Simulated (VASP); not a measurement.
# LaBi (Fm-3m) in VASP: single point with PBEsol

Aim: the single point of LaBi with PBEsol.

Program: VASP 6.6.1. These are calculated values, not measurements. Logs are shortened: lines on timing, memory, paths and dates and some standing lists are left out, and cuts for length are marked.

### Step 1. The cell of the first run

It takes space group Fm-3m (No. 225, cubic). The conventional cell has a = 6.565 Å, b = 6.565 Å, c = 6.565 Å, α = 90.00°, β = 90.00°, γ = 90.00°. La (site symmetry m-3m) has 6 Bi at 3.28 Å within 4.3 Å. Within 4.3 Å of Bi (site symmetry m-3m) lie 6 La at 3.28 Å.

### Step 2. Single point, PBEsol

Contents of INCAR:

```
SYSTEM = LaBi
  ALGO = Normal
  EDIFF = 1E-6
  ENCUT = 500
  GGA = PS
  GGA_COMPAT = .FALSE.
  ISIF = 2
  ISMEAR = -1
  LASPH = .TRUE.
  LCHARG = .TRUE.
  LELF = .TRUE.
  LMAXMIX = 6
  LREAL = .FALSE.
  LVHAR = .TRUE.
  LWAVE = .FALSE.
  NBANDS = 20
  NELM = 200
  PREC = Accurate
  SIGMA = 0.2
```

Contents of KPOINTS:

```
k-points
0
G
  6 6 6
  0 0 0
```

Contents of POSCAR:

```
LaBi
1.0
    0.0000000000      3.2825000000      3.2825000000
    3.2825000000      0.0000000000      3.2825000000
    3.2825000000      3.2825000000      0.0000000000
La Bi
1 1
Direct
    0.0000000000      0.0000000000      0.0000000000
    0.5000000000      0.5000000000      0.5000000000
```

Potentials or basis: VASP PAW PBE potentials, release 64 (La, Bi_d).

Run with:

```bash
$ cat potpaw_PBE.64/La/POTCAR potpaw_PBE.64/Bi_d/POTCAR > POTCAR
$ mpirun -np 1 vasp_std > vasp.out
```

OUTCAR:

```text
SYSTEM = LaBi
   EDIFF = 1E-6
   ENCUT = 500
   GGA = PS
   ISIF = 2
   ISMEAR = -1
   LASPH = .TRUE.
   LREAL = .FALSE.
   NELM = 200
   PREC = Accurate

 ion  position               nearest neighbor table
   1  0.000  0.000  0.000-   2 3.28   2 3.28   2 3.28   2 3.28   2 3.28   2 3.28
   2  0.500  0.500  0.500-   1 3.28   1 3.28   1 3.28   1 3.28   1 3.28   1 3.28

  LATTYP: Found a face centered cubic cell.
 ALAT       =     6.5650000000

  Lattice vectors:

 A1 = (   0.0000000000,   3.2825000000,   3.2825000000)
 A2 = (   3.2825000000,   0.0000000000,   3.2825000000)
 A3 = (   3.2825000000,   3.2825000000,   0.0000000000)

Analysis of symmetry for initial positions (statically):
=====================================================================
 Subroutine PRICEL returns:
 Original cell was already a primitive cell.

 Routine SETGRP: Setting up the symmetry group for a
 face centered cubic supercell.

 Subroutine GETGRP returns: Found 48 space group operations
 (whereof 48 operations were pure point group operations)
 out of a pool of 48 trial point group operations.

The static configuration has the point symmetry O_h .

Analysis of symmetry for dynamics (positions and initial velocities):
=====================================================================
 Subroutine PRICEL returns:
 Original cell was already a primitive cell.

 Routine SETGRP: Setting up the symmetry group for a
 face centered cubic supercell.

 Subroutine GETGRP returns: Found 48 space group operations
 (whereof 48 operations were pure point group operations)
 out of a pool of 48 trial point group operations.

The dynamic configuration has the point symmetry O_h .

 Subroutine INISYM returns: Found 48 space group operations
 (whereof 48 operations are pure point group operations),
 and found     1 'primitive' translations

----------------------------------------------------------------------------------------

                                     Primitive cell

  volume of cell :      70.7366

  direct lattice vectors                    reciprocal lattice vectors
     0.000000000  3.282500000  3.282500000    -0.152322925  0.152322925  0.152322925
     3.282500000  0.000000000  3.282500000     0.152322925 -0.152322925  0.152322925
     3.282500000  3.282500000  0.000000000     0.152322925  0.152322925 -0.152322925

  length of vectors
     4.642156018  4.642156018  4.642156018     0.263831045  0.263831045  0.263831045

  position of ions in fractional coordinates (direct lattice)
     0.000000000  0.000000000  0.000000000
     0.500000000  0.500000000  0.500000000

  ion indices of the primitive-cell ions
   primitive index   ion index
                 1           1
                 2           2

----------------------------------------------------------------------------------------

 KPOINTS: k-points

Automatic generation of k-mesh.
 Grid dimensions read from file:
 generate k-points for:    6    6    6

 Generating k-lattice:

  Cartesian coordinates                     Fractional coordinates (reciprocal lattice)
    -0.025387154  0.025387154  0.025387154     0.166666667  0.000000000  0.000000000
     0.025387154 -0.025387154  0.025387154     0.000000000  0.166666667  0.000000000
     0.025387154  0.025387154 -0.025387154     0.000000000  0.000000000  0.166666667

  Length of vectors
     0.043971841  0.043971841  0.043971841

  Shift w.r.t. Gamma in fractional coordinates (k-lattice)
     0.000000000  0.000000000  0.000000000

 Subroutine IBZKPT returns following result:
 ===========================================

 Found     16 irreducible k-points:

 Following reciprocal coordinates:
            Coordinates               Weight
  0.000000  0.000000  0.000000      1.000000
  0.166667  0.000000  0.000000      8.000000
  0.333333  0.000000  0.000000      8.000000
  0.500000  0.000000  0.000000      4.000000
  0.166667  0.166667  0.000000      6.000000
  0.333333  0.166667  0.000000     24.000000
[... 8 lines left out ...]
 -0.333333  0.333333  0.166667     24.000000
 -0.333333  0.500000  0.166667     12.000000
   k-points           NKPTS =     16   k-points in BZ     NKDIM =     16   number of bands    NBANDS=     20
   number of dos      NEDOS =    301   number of ions     NIONS =      2
   total plane-waves  NPLWV =  46656
   dimension x,y,z NGX =    36 NGY =   36 NGZ =   36
   dimension x,y,z NGXF=    72 NGYF=   72 NGZF=   72
   ions per type =               1   1
   NGX,Y,Z   is equivalent  to a cutoff of  12.89, 12.89, 12.89 a.u.
   NGXF,Y,Z  is equivalent  to a cutoff of  25.78, 25.78, 25.78 a.u.
 SYSTEM =  LaBi
   PREC   = accura    normal or accurate (medium, high low for compatibility)
   ISTART =      0    job   : 0-new  1-cont  2-samecut
   ICHARG =      2    charge: 1-file 2-atom 10-const
   ISPIN  =      1    spin polarized calculation?
   LNONCOLLINEAR =      F non collinear calculations
   LSORBIT =      F    spin-orbit coupling
   LASPH  =      T    aspherical Exc in radial PAW
   ENCUT  =  500.0 eV  36.75 Ry    6.06 a.u.   8.46  8.46  8.46*2*pi/ulx,y,z
   NELM   =    200;   NELMIN=  2; NELMDL= -5     # of ELM steps
   EDIFF  = 0.1E-05   stopping-criterion for ELM
   LREAL  =      F    real-space projection
   EDIFFG = 0.1E-04   stopping-criterion for IOM
   NSW    =      0    number of steps for IOM
   IBRION =     -1    ionic relax: 0-MD 1-quasi-New 2-CG
   NFREE  =      0    steps in history (QN), initial steepest desc. (CG)
   ISIF   =      2    stress and relaxation
   ISYM   =      2    0-nonsym 1-usesym 2-fastsym
   POTIM  = 0.5000    time-step for ionic-motion
   TEBEG  =    0.0;   TEEND  =   0.0 temperature during run
   PSTRESS=    0.0 pullay stress
   NELECT =      26.0000    total number of electrons
   NUPDOWN=      -1.0000    fix difference up-down
   EMIN   =  10.00;   EMAX   =-10.00  energy-range for DOS
   EFERMI =   0.00;   METHOD = LEGACY
   ISMEAR =    -1;   SIGMA  =   0.20  broadening in eV -4-tet -1-fermi 0-gaus
   EFERMI_NEDOS =   21; number of points for ismear=-14 and -15
   IALGO  =     38    algorithm
   IMIX   =      4    mixing-type and parameters
     AMIX     =   0.40;   BMIX     =  1.00
     AMIX_MAG =   1.60;   BMIX_MAG =  1.00
  volume/ion in A,a.u.               =      35.37       238.68
  Fermi-wavevector in a.u.,A,eV,Ry     =   1.172694  2.216070 18.710871  1.375210
  Thomas-Fermi vector in A             =   2.309118
   LORBIT       =      0    0 simple, 1 ext, 2 COOP (PROOUT), +10 PAW based schemes
   GGA     = PS    functional components
   LHFCALC =     F    Hartree Fock is set to
   AEXX    =    0.0000 exact exchange contribution
   IVDW    =     0    specifies the selected vdW correction
   LEPSILON=     F    determine dielectric tensor
   LRPA    =     F    only Hartree local field effects (RPA)
 non-spin polarized calculation
  energy-cutoff  :      500.00
  volume of cell :       70.74
 maximum number of plane-waves:      1820
 NGX is ok and might be reduce to    36
   NGX = 17   NGY = 17   NGZ = 17

 number of electron      25.9999996 magnetization

 Free energy of the ion-electron system (eV)
  ---------------------------------------------------
  ext. energy  EPLUGINS =         0.00000000
  ---------------------------------------------------
  free energy    TOTEN  =       -11.80392614 eV

  energy without entropy =      -11.72310053  energy(sigma->0) =      -11.76351333

 E-fermi :   6.8790     XC(G=0):  -9.7249

 val. band max:        6.7826511170   @ k =   0.3333   0.3333   0.0000
 cond. band min:       7.0752733447   @ k =   0.0000   0.0000   0.0000
 fundamental gap:      0.2926222278
 Fermi energy:         6.8790039446

 k-point     1 :       0.0000    0.0000    0.0000
  band No.  band energies     occupation
      1     -25.8632      2.00000
      2     -14.8415      2.00000
      3     -14.8415      2.00000
      4     -14.7884      2.00000
      5     -14.7884      2.00000
      6     -14.7884      2.00000
[... 12 lines left out ...]
     19       9.0245      0.00004
     20       9.0593      0.00004

 k-point     2 :       0.1667    0.0000    0.0000
  band No.  band energies     occupation
      1     -25.8590      2.00000
      2     -14.8463      2.00000
      3     -14.8463      2.00000
      4     -14.7883      2.00000
      5     -14.7869      2.00000
      6     -14.7869      2.00000
[... 12 lines left out ...]
     19       8.9416      0.00007
     20       9.0649      0.00004

 k-point     3 :       0.3333    0.0000    0.0000
  band No.  band energies     occupation
      1     -25.8506      2.00000
      2     -14.8561      2.00000
      3     -14.8561      2.00000
      4     -14.7883      2.00000
      5     -14.7837      2.00000
      6     -14.7837      2.00000
[... 12 lines left out ...]
     19       9.0058      0.00005
     20       9.0684      0.00004

 k-point     4 :       0.5000    0.0000    0.0000
  band No.  band energies     occupation
      1     -25.8464      2.00000
      2     -14.8611      2.00000
      3     -14.8611      2.00000
      4     -14.7883      2.00000
      5     -14.7819      2.00000
      6     -14.7819      2.00000
[... 12 lines left out ...]
     19       9.0333      0.00004
     20       9.0714      0.00003

 k-point     5 :       0.1667    0.1667    0.0000
  band No.  band energies     occupation
      1     -25.8578      2.00000
      2     -14.8511      2.00000
      3     -14.8402      2.00000
      4     -14.7894      2.00000
      5     -14.7858      2.00000
      6     -14.7858      2.00000
[... 12 lines left out ...]
     19       8.9075      0.00008
     20       9.1196      0.00003
[... 169 lines left out ...]
      6     -14.7766      2.00000
[... 12 lines left out ...]
     19       9.0214      0.00004
     20       9.4159      0.00001

 k-point    14 :       0.5000    0.3333    0.1667
  band No.  band energies     occupation
      1     -25.8464      2.00000
      2     -14.8531      2.00000
      3     -14.8413      2.00000
      4     -14.7884      2.00000
      5     -14.7822      2.00000
      6     -14.7800      2.00000
[... 12 lines left out ...]
     19       9.0125      0.00005
     20       9.0684      0.00004

 k-point    15 :      -0.3333    0.3333    0.1667
  band No.  band energies     occupation
      1     -25.8441      2.00000
      2     -14.8538      2.00000
      3     -14.8383      2.00000
      4     -14.7856      2.00000
      5     -14.7842      2.00000
      6     -14.7783      2.00000
[... 12 lines left out ...]
     19       9.0225      0.00004
     20       9.0421      0.00004

 k-point    16 :      -0.3333    0.5000    0.1667
  band No.  band energies     occupation
      1     -25.8435      2.00000
      2     -14.8474      2.00000
      3     -14.8302      2.00000
      4     -14.7889      2.00000
      5     -14.7810      2.00000
      6     -14.7766      2.00000
[... 12 lines left out ...]
     19       9.0214      0.00004
     20       9.0777      0.00003

------------------------ aborting loop because EDIFF is reached ----------------------------------------

  FORCE on cell =-STRESS in cart. coord.  units (eV):
  Direction    XX          YY          ZZ          XY          YZ          ZX
  --------------------------------------------------------------------------------------
  -------------------------------------------------------------------------------------
  Total       -0.1241777     -0.1241777     -0.1241777     -0.0000000     -0.0000000      0.0000000
  in kB       -2.8126124     -2.8126124     -2.8126124     -0.0000000     -0.0000000      0.0000000
  external PRESSURE =      -2.8126124 kB  Pullay stress =       0.0000000 kB

 VOLUME and BASIS-vectors are now :
 -----------------------------------------------------------------------------
  energy-cutoff  :      500.00
  volume of cell :       70.74
      direct lattice vectors                 reciprocal lattice vectors
     0.000000000  3.282500000  3.282500000    -0.152322925  0.152322925  0.152322925
     3.282500000  0.000000000  3.282500000     0.152322925 -0.152322925  0.152322925
     3.282500000  3.282500000  0.000000000     0.152322925  0.152322925 -0.152322925

 POSITION                                       TOTAL-FORCE (eV/Angst)
 -----------------------------------------------------------------------------------
      0.00000      0.00000      0.00000         0.000000      0.000000     -0.000000
      3.28250      3.28250      3.28250        -0.000000     -0.000000      0.000000
 -----------------------------------------------------------------------------------
    total drift:                                0.000000      0.000000      0.000000

  FREE ENERGIE OF THE ION-ELECTRON SYSTEM (eV)
  ---------------------------------------------------
  free  energy   TOTEN  =       -11.8039261407 eV

  energy  without entropy=      -11.7231005252  energy(sigma->0) =      -11.76351333
```

It took 31 s on 1 thread of Intel Xeon (Emerald Rapids), shared host; peak memory 0.22 GiB.

Results:

- Free energy: -11.8039 eV
- Pressure: -0.3 GPa
- Band gap on the k mesh: zero (bands 13 and 14 overlap by 0.55 eV)

Caveat: the PAW data sets were made with another functional, which shifts forces and pressure a little; spin-orbit coupling is left out, which moves the levels of the heavy elements.

The gap in the log of VASP goes by the Fermi energy; the results here count the filled bands.